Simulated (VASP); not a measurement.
# YIn (P4/mmm) in VASP: further runs

The runs below take YIn through single point, with PBEsol.

Everything below comes from runs of VASP 6.6.1. Logs are shortened: lines on timing, memory, paths and dates and some standing lists are left out, and cuts for length are marked.

**1. The cell of the first run**

The structure is tetragonal, space group P4/mmm (No. 123). Conventional cell: a = 3.420 Å, b = 3.420 Å, c = 4.050 Å, α = 90.00°, β = 90.00°, γ = 90.00°. Y (site symmetry 4/mmm) has 8 In at 3.15 Å and 6 Y at 3.42 to 4.05 Å within 4.2 Å. Within 4.2 Å of In (site symmetry 4/mmm) lie 8 Y at 3.15 Å and 6 In at 3.42 to 4.05 Å.

**2. Single point, PBEsol**

The input, INCAR:

```
PREC = Accurate
ENCUT = 520
EDIFF = 1E-7
ISMEAR = -1
SIGMA = 0.1
LREAL = False
LASPH = True
NELM = 100
ALGO = Normal
ISIF = 2
LWAVE = False
LCHARG = False
GGA = PS
NBANDS = 19
```

The input, KPOINTS:

```
regular mesh
0
Gamma
  8 8 7
```

The input, POSCAR:

```
YIn
1.0
    3.4201882156      0.0000000000      0.0000000000
    0.0000000000      3.4201882156      0.0000000000
    0.0000000000      0.0000000000      4.0501893488
Y In
1 1
Direct
    0.0000000000      0.0000000000      0.0000000000
    0.5000000000      0.5000000000      0.5000000000
```

Potentials or basis: VASP PAW PBE potentials, release 64 (Y_sv, In_d).

Run with:

```
cat potpaw_PBE.64/Y_sv/POTCAR potpaw_PBE.64/In_d/POTCAR > POTCAR
mpirun -np 1 vasp_std > vasp.out
```

OUTCAR:

```text
PREC = Accurate
   ENCUT = 520
   EDIFF = 1E-7
   ISMEAR = -1
   LREAL = False
   LASPH = True
   NELM = 100
   ISIF = 2
   GGA = PS

 ion  position               nearest neighbor table
   1  0.000  0.000  0.000-   2 3.15   2 3.15   2 3.15   2 3.15   2 3.15   2 3.15   2 3.15   2 3.15

   2  0.500  0.500  0.500-   1 3.15   1 3.15   1 3.15   1 3.15   1 3.15   1 3.15   1 3.15   1 3.15

  LATTYP: Found a simple tetragonal cell.
 ALAT       =     3.4201882156
 C/A-ratio  =     1.1842007204

  Lattice vectors:

 A1 = (   3.4201882156,   0.0000000000,   0.0000000000)
 A2 = (   0.0000000000,   3.4201882156,   0.0000000000)
 A3 = (   0.0000000000,   0.0000000000,   4.0501893488)

Analysis of symmetry for initial positions (statically):
=====================================================================
 Subroutine PRICEL returns:
 Original cell was already a primitive cell.

 Routine SETGRP: Setting up the symmetry group for a
 simple tetragonal supercell.

 Subroutine GETGRP returns: Found 16 space group operations
 (whereof 16 operations were pure point group operations)
 out of a pool of 16 trial point group operations.

The static configuration has the point symmetry D_4h.

Analysis of symmetry for dynamics (positions and initial velocities):
=====================================================================
 Subroutine PRICEL returns:
 Original cell was already a primitive cell.

 Routine SETGRP: Setting up the symmetry group for a
 simple tetragonal supercell.

 Subroutine GETGRP returns: Found 16 space group operations
 (whereof 16 operations were pure point group operations)
 out of a pool of 16 trial point group operations.

The dynamic configuration has the point symmetry D_4h.

 Subroutine INISYM returns: Found 16 space group operations
 (whereof 16 operations are pure point group operations),
 and found     1 'primitive' translations

----------------------------------------------------------------------------------------

                                     Primitive cell

  volume of cell :      47.3778

  direct lattice vectors                    reciprocal lattice vectors
     3.420188216  0.000000000  0.000000000     0.292381570  0.000000000  0.000000000
     0.000000000  3.420188216  0.000000000     0.000000000  0.292381570  0.000000000
     0.000000000  0.000000000  4.050189349     0.000000000  0.000000000  0.246902037

  length of vectors
     3.420188216  3.420188216  4.050189349     0.292381570  0.292381570  0.246902037

  position of ions in fractional coordinates (direct lattice)
     0.000000000  0.000000000  0.000000000
     0.500000000  0.500000000  0.500000000

  ion indices of the primitive-cell ions
   primitive index   ion index
                 1           1
                 2           2

----------------------------------------------------------------------------------------

 KPOINTS: regular mesh

Automatic generation of k-mesh.
 Grid dimensions read from file:
 generate k-points for:    8    8    7

 Generating k-lattice:

  Cartesian coordinates                     Fractional coordinates (reciprocal lattice)
     0.036547696  0.000000000  0.000000000     0.125000000  0.000000000  0.000000000
     0.000000000  0.036547696  0.000000000     0.000000000  0.125000000  0.000000000
     0.000000000  0.000000000  0.035271720     0.000000000  0.000000000  0.142857143

  Length of vectors
     0.036547696  0.036547696  0.035271720

  Shift w.r.t. Gamma in fractional coordinates (k-lattice)
     0.000000000  0.000000000  0.000000000

 Subroutine IBZKPT returns following result:
 ===========================================

 Found     60 irreducible k-points:

 Following reciprocal coordinates:
            Coordinates               Weight
  0.000000  0.000000  0.000000      1.000000
  0.125000  0.000000  0.000000      4.000000
  0.250000  0.000000  0.000000      4.000000
  0.375000  0.000000  0.000000      4.000000
  0.500000  0.000000  0.000000      2.000000
  0.125000  0.125000  0.000000      4.000000
[... 16 lines left out ...]
  0.375000  0.125000  0.142857     16.000000
  0.500000  0.125000  0.142857      8.000000
 [... further k-points ...]
   k-points           NKPTS =     60   k-points in BZ     NKDIM =     60   number of bands    NBANDS=     19
   number of dos      NEDOS =    301   number of ions     NIONS =      2
   total plane-waves  NPLWV =  23520
   dimension x,y,z NGX =    28 NGY =   28 NGZ =   30
   dimension x,y,z NGXF=    56 NGYF=   56 NGZF=   60
   ions per type =               1   1
   NGX,Y,Z   is equivalent  to a cutoff of  13.61, 13.61, 12.31 a.u.
   NGXF,Y,Z  is equivalent  to a cutoff of  27.22, 27.22, 24.63 a.u.
 SYSTEM =  unknown system
   PREC   = accura    normal or accurate (medium, high low for compatibility)
   ISTART =      0    job   : 0-new  1-cont  2-samecut
   ICHARG =      2    charge: 1-file 2-atom 10-const
   ISPIN  =      1    spin polarized calculation?
   LNONCOLLINEAR =      F non collinear calculations
   LSORBIT =      F    spin-orbit coupling
   LASPH  =      T    aspherical Exc in radial PAW
   ENCUT  =  520.0 eV  38.22 Ry    6.18 a.u.   6.36  6.36  7.53*2*pi/ulx,y,z
   NELM   =    100;   NELMIN=  2; NELMDL= -5     # of ELM steps
   EDIFF  = 0.1E-06   stopping-criterion for ELM
   LREAL  =      F    real-space projection
   EDIFFG = 0.1E-05   stopping-criterion for IOM
   NSW    =      0    number of steps for IOM
   IBRION =     -1    ionic relax: 0-MD 1-quasi-New 2-CG
   NFREE  =      0    steps in history (QN), initial steepest desc. (CG)
   ISIF   =      2    stress and relaxation
   ISYM   =      2    0-nonsym 1-usesym 2-fastsym
   POTIM  = 0.5000    time-step for ionic-motion
   TEBEG  =    0.0;   TEEND  =   0.0 temperature during run
   PSTRESS=    0.0 pullay stress
   NELECT =      24.0000    total number of electrons
   NUPDOWN=      -1.0000    fix difference up-down
   EMIN   =  10.00;   EMAX   =-10.00  energy-range for DOS
   EFERMI =   0.00;   METHOD = LEGACY
   ISMEAR =    -1;   SIGMA  =   0.10  broadening in eV -4-tet -1-fermi 0-gaus
   EFERMI_NEDOS =   21; number of points for ismear=-14 and -15
   IALGO  =     38    algorithm
   IMIX   =      4    mixing-type and parameters
     AMIX     =   0.40;   BMIX     =  1.00
     AMIX_MAG =   1.60;   BMIX_MAG =  1.00
  volume/ion in A,a.u.               =      23.69       159.86
  Fermi-wavevector in a.u.,A,eV,Ry     =   1.305029  2.466147 23.172088  1.703100
  Thomas-Fermi vector in A             =   2.435925
   LORBIT       =      0    0 simple, 1 ext, 2 COOP (PROOUT), +10 PAW based schemes
   GGA     = PS    functional components
   LHFCALC =     F    Hartree Fock is set to
   AEXX    =    0.0000 exact exchange contribution
   IVDW    =     0    specifies the selected vdW correction
   LEPSILON=     F    determine dielectric tensor
   LRPA    =     F    only Hartree local field effects (RPA)
 non-spin polarized calculation
  energy-cutoff  :      520.00
  volume of cell :       47.38
 maximum number of plane-waves:      1295
 NGX is ok and might be reduce to    28
   NGX = 13   NGY = 13   NGZ = 15

 number of electron      23.9999990 magnetization

 Free energy of the ion-electron system (eV)
  ---------------------------------------------------
  ext. energy  EPLUGINS =         0.00000000
  ---------------------------------------------------
  free energy    TOTEN  =       -10.88731258 eV

  energy without entropy =      -10.84883413  energy(sigma->0) =      -10.86807335

 E-fermi :   6.7012     XC(G=0): -10.9077

 val. band max:        6.6884875412   @ k =   0.1250   0.0000   0.4286
 cond. band min:       6.7591167489   @ k =   0.3750   0.0000   0.0000
 fundamental gap:      0.0706292077
 Fermi energy:         6.7012011835

 k-point     1 :       0.0000    0.0000    0.0000
  band No.  band energies     occupation
      1     -35.7520      2.00000
      2     -15.8277      2.00000
      3     -15.5847      2.00000
      4     -15.5847      2.00000
      5      -7.7170      2.00000
      6      -7.6164      2.00000
[... 11 lines left out ...]
     18      11.4653      0.00000
     19      14.5300      0.00000

 k-point     2 :       0.1250    0.0000    0.0000
  band No.  band energies     occupation
      1     -35.7459      2.00000
      2     -15.8207      2.00000
      3     -15.6654      2.00000
      4     -15.5785      2.00000
      5      -7.6902      2.00000
      6      -7.5972      2.00000
[... 11 lines left out ...]
     18      12.6261      0.00000
     19      15.1116      0.00000

 k-point     3 :       0.2500    0.0000    0.0000
  band No.  band energies     occupation
      1     -35.7311      2.00000
      2     -15.8545      2.00000
      3     -15.8040      2.00000
      4     -15.5635      2.00000
      5      -7.6517      2.00000
      6      -7.5299      2.00000
[... 11 lines left out ...]
     18      13.9413      0.00000
     19      14.9041      0.00000

 k-point     4 :       0.3750    0.0000    0.0000
  band No.  band energies     occupation
      1     -35.7162      2.00000
      2     -16.0365      2.00000
      3     -15.7872      2.00000
      4     -15.5485      2.00000
      5      -7.6318      2.00000
      6      -7.5494      2.00000
[... 11 lines left out ...]
     18      13.8459      0.00000
     19      15.4637      0.00000

 k-point     5 :       0.5000    0.0000    0.0000
  band No.  band energies     occupation
      1     -35.7101      2.00000
      2     -16.1099      2.00000
      3     -15.7802      2.00000
      4     -15.5422      2.00000
      5      -7.6253      2.00000
      6      -7.5574      2.00000
[... 11 lines left out ...]
     18      14.6297      0.00000
     19      16.1991      0.00000
[... 334 lines left out ...]
      2     -15.8383      2.00000
      3     -15.6624      2.00000
      4     -15.6508      2.00000
      5      -7.6556      2.00000
      6      -7.5705      2.00000
[... 11 lines left out ...]
     18      12.2755      0.00000
     19      16.5362      0.00000

 k-point    22 :       0.2500    0.1250    0.1429
  band No.  band energies     occupation
      1     -35.7242      2.00000
      2     -15.8433      2.00000
      3     -15.8167      2.00000
      4     -15.6383      2.00000
      5      -7.6068      2.00000
      6      -7.5413      2.00000
[... 11 lines left out ...]
     18      13.2194      0.00000
     19      15.9332      0.00000

 k-point    23 :       0.3750    0.1250    0.1429
  band No.  band energies     occupation
      1     -35.7095      2.00000
      2     -16.0200      2.00000
      3     -15.7977      2.00000
      4     -15.6204      2.00000
      5      -7.5881      2.00000
      6      -7.5722      2.00000
[... 11 lines left out ...]
     18      14.2966      0.00000
     19      15.0155      0.00000

 k-point    24 :       0.5000    0.1250    0.1429
  band No.  band energies     occupation
      1     -35.7034      2.00000
      2     -16.0918      2.00000
      3     -15.7893      2.00000
      4     -15.6129      2.00000
      5      -7.5855      2.00000
      6      -7.5827      2.00000
[... 11 lines left out ...]
     18      14.3214      0.00000
     19      14.4714      0.00000

 [... further k-points ...]

------------------------ aborting loop because EDIFF is reached ----------------------------------------

  FORCE on cell =-STRESS in cart. coord.  units (eV):
  Direction    XX          YY          ZZ          XY          YZ          ZX
  --------------------------------------------------------------------------------------
  -------------------------------------------------------------------------------------
  Total        1.5340946      1.5340946      1.5999776      0.0000000      0.0000000      0.0000000
  in kB       51.8784969     51.8784969     54.1064624      0.0000000      0.0000000      0.0000000
  external PRESSURE =      52.6211521 kB  Pullay stress =       0.0000000 kB

 VOLUME and BASIS-vectors are now :
 -----------------------------------------------------------------------------
  energy-cutoff  :      520.00
  volume of cell :       47.38
      direct lattice vectors                 reciprocal lattice vectors
     3.420188216  0.000000000  0.000000000     0.292381570  0.000000000  0.000000000
     0.000000000  3.420188216  0.000000000     0.000000000  0.292381570  0.000000000
     0.000000000  0.000000000  4.050189349     0.000000000  0.000000000  0.246902037

 POSITION                                       TOTAL-FORCE (eV/Angst)
 -----------------------------------------------------------------------------------
      0.00000      0.00000      0.00000         0.000000      0.000000      0.000000
      1.71009      1.71009      2.02509         0.000000      0.000000      0.000000
 -----------------------------------------------------------------------------------
    total drift:                                0.000000      0.000000      0.000000

  FREE ENERGIE OF THE ION-ELECTRON SYSTEM (eV)
  ---------------------------------------------------
  free  energy   TOTEN  =       -10.8873125770 eV

  energy  without entropy=      -10.8488341273  energy(sigma->0) =      -10.86807335
```

It took 46 s on 1 thread of Intel Xeon 6975P-C, shared host; peak memory 0.21 GiB.

Results:

* Free energy: -10.8873 eV
* Pressure: 5.3 GPa
* Band gap on the k mesh: zero (band 12 reaches 6.87 eV, above the bottom of band 13 at 5.17 eV)

Stress tensor (GPa, compression positive):
```
5.19 0.00 0.00
0.00 5.19 0.00
0.00 0.00 5.41
```

Levels at points of the mesh, in eV from the Fermi level:
```
           k point  band 10  band 11  band 12  band 13  band 14  band 15
(0.00, 0.00, 0.00)    -8.46    -0.62    -0.31     1.47     3.82     3.82
(0.50, 0.00, 0.00)    -5.29    -4.19    -0.67     0.18     1.67     3.95
(0.50, 0.50, 0.00)    -4.60    -1.01    -1.01     0.31     1.62     1.62
```

Caveat: the PAW data sets were made with another functional, which shifts forces and pressure a little; spin-orbit coupling is left out, which moves the levels of the heavy elements.

**3. Single point, PBEsol**

This run uses another cell than the first one, of 24.35 Å³/atom, 1.028 times its volume.

The input, INCAR:

```
SYSTEM = YIn
PREC     = Accurate       ! precision mode
ENCUT    = 520            ! plane-wave cutoff, eV
EDIFF    = 1E-6           ! SCF threshold, eV
ISMEAR   = -1             ! smearing method
SIGMA    = 0.1            ! smearing width, eV
LREAL    = .False.        ! projectors in reciprocal space
LASPH    = .True.         ! aspherical terms in the spheres
NELM     = 100            ! most SCF steps
ALGO     = Normal         ! electronic algorithm
ISIF     = 2              ! what is computed and relaxed
LWAVE    = .False.        ! write WAVECAR
LCHARG   = .False.        ! write CHGCAR
GGA      = PS             ! functional
NBANDS   = 19             ! bands
```

The input, KPOINTS:

```
Automatic mesh
0
Gamma
  8 8 7
  0 0 0
```

The input, POSCAR:

```
YIn
1.0
    3.4515678420      0.0000000000      0.0000000000
    0.0000000000      3.4515678420      0.0000000000
    0.0000000000      0.0000000000      4.0873491250
Y In
1 1
Direct
    0.0000000000      0.0000000000      0.0000000000
    0.5000000000      0.5000000000      0.5000000000
```

Potentials or basis: VASP PAW PBE potentials, release 64 (Y_sv, In_d).

Run with:

```
cat potpaw_PBE.64/Y_sv/POTCAR potpaw_PBE.64/In_d/POTCAR > POTCAR
mpirun -np 1 vasp_std > vasp.out
```

Run time: 47 s. Hardware: 1 thread of Intel Xeon 6975P-C, shared host; peak memory 0.22 GiB.

The run converged. Its results:

```
Free energy            : -10.9216 eV
Pressure               : 3.0 GPa
Band gap on the k mesh : zero (band 12 reaches 6.64 eV, above the bottom of band 13 at 4.89 eV)
```

Stress tensor (GPa, compression positive):
```
3.01 0.00 0.00
0.00 3.01 0.00
0.00 0.00 3.13
```

Levels at points of the mesh, in eV from the Fermi level:
| k point | band 8 | band 9 | band 10 | band 11 | band 12 | band 13 | band 14 | band 15 | band 16 | band 17 |
| --- | --- | --- | --- | --- | --- | --- | --- | --- | --- | --- |
| (0.00, 0.00, 0.00) | -14.18 | -14.14 | -8.34 | -0.60 | -0.29 | 1.40 | 3.72 | 3.72 | 4.53 | 4.53 |
| (0.50, 0.00, 0.00) | -14.16 | -14.08 | -5.28 | -4.12 | -0.63 | 0.20 | 1.65 | 3.85 | 5.89 | 6.10 |
| (0.50, 0.50, 0.00) | -14.14 | -13.98 | -4.55 | -1.02 | -1.02 | 0.29 | 1.58 | 1.58 | 4.35 | 4.51 |

Caveat: the PAW data sets were made with another functional, which shifts forces and pressure a little; spin-orbit coupling is left out, which moves the levels of the heavy elements.

**4. Single point, PBEsol**

This run uses another cell than the first one, of 25.00 Å³/atom, 1.056 times its volume.

The input, INCAR:

```
SYSTEM = YIn
PREC     = Accurate       ! precision mode
ENCUT    = 520            ! plane-wave cutoff, eV
EDIFF    = 1E-7           ! SCF threshold, eV
ISMEAR   = -1             ! smearing method
SIGMA    = 0.1            ! smearing width, eV
LREAL    = .False.        ! projectors in reciprocal space
LASPH    = .True.         ! aspherical terms in the spheres
NELM     = 60             ! most SCF steps
ALGO     = Normal         ! electronic algorithm
ISIF     = 2              ! what is computed and relaxed
LWAVE    = .False.        ! write WAVECAR
LCHARG   = .True.         ! write CHGCAR
GGA      = PS             ! functional
LELF     = .True.         ! ELF
LVHAR    = .True.       
NBANDS   = 19             ! bands
```

The input, KPOINTS:

```
regular mesh
0
Gamma
  8 8 7
  0 0 0
```

The input, POSCAR:

```
YIn
1.0
    3.4823870427      0.0000000000      0.0000000000
    0.0000000000      3.4823870427      0.0000000000
    0.0000000000      0.0000000000      4.1238452447
Y In
1 1
Direct
    0.0000000000      0.0000000000      0.0000000000
    0.5000000000      0.5000000000      0.5000000000
```

Run with:

```
cat potpaw_PBE.64/Y_sv/POTCAR potpaw_PBE.64/In_d/POTCAR > POTCAR
mpirun -np 1 vasp_std > vasp.out
```

Wall time 44 s (1 thread of Intel Xeon 6975P-C, shared host); peak memory 0.22 GiB.

The run converged. Its results:

```
Free energy            : -10.9389 eV
Pressure               : 1.1 GPa
Band gap on the k mesh : zero (band 12 reaches 6.42 eV, above the bottom of band 13 at 4.63 eV)
```

Levels at points of the mesh, in eV from the Fermi level:
| k point | band 10 | band 11 | band 12 | band 13 | band 14 | band 15 |
| --- | --- | --- | --- | --- | --- | --- |
| (0.00, 0.00, 0.00) | -8.23 | -0.57 | -0.26 | 1.34 | 3.62 | 3.62 |
| (0.50, 0.00, 0.00) | -5.27 | -4.05 | -0.60 | 0.22 | 1.62 | 3.75 |
| (0.50, 0.50, 0.00) | -4.51 | -1.02 | -1.02 | 0.27 | 1.54 | 1.54 |

Caveat: the PAW data sets were made with another functional, which shifts forces and pressure a little; spin-orbit coupling is left out, which moves the levels of the heavy elements.

**5. Summary**

| cell | gap on the mesh (eV) | pressure (GPa) |
| --- | --- | --- |
| a = 3.420, b = 3.420, c = 4.050 Å, 2 atoms | none | 5.3 |
| a = 3.452, b = 3.452, c = 4.087 Å, 2 atoms | none | 3.0 |
| a = 3.482, b = 3.482, c = 4.124 Å, 2 atoms | none | 1.1 |

Alike in all rows: task single point; level PBEsol; potentials or basis VASP PAW PBE potentials, release 64 (Y_sv, In_d); no spin polarisation; k mesh 8 × 8 × 7; cutoff (eV) 520; smearing fermi-dirac 0.1 eV.

Caveats: the PAW data sets were made with another functional, which shifts forces and pressure a little; spin-orbit coupling is left out, which moves the levels of the heavy elements.

Absolute energies hang on the potentials; compare differences alone.
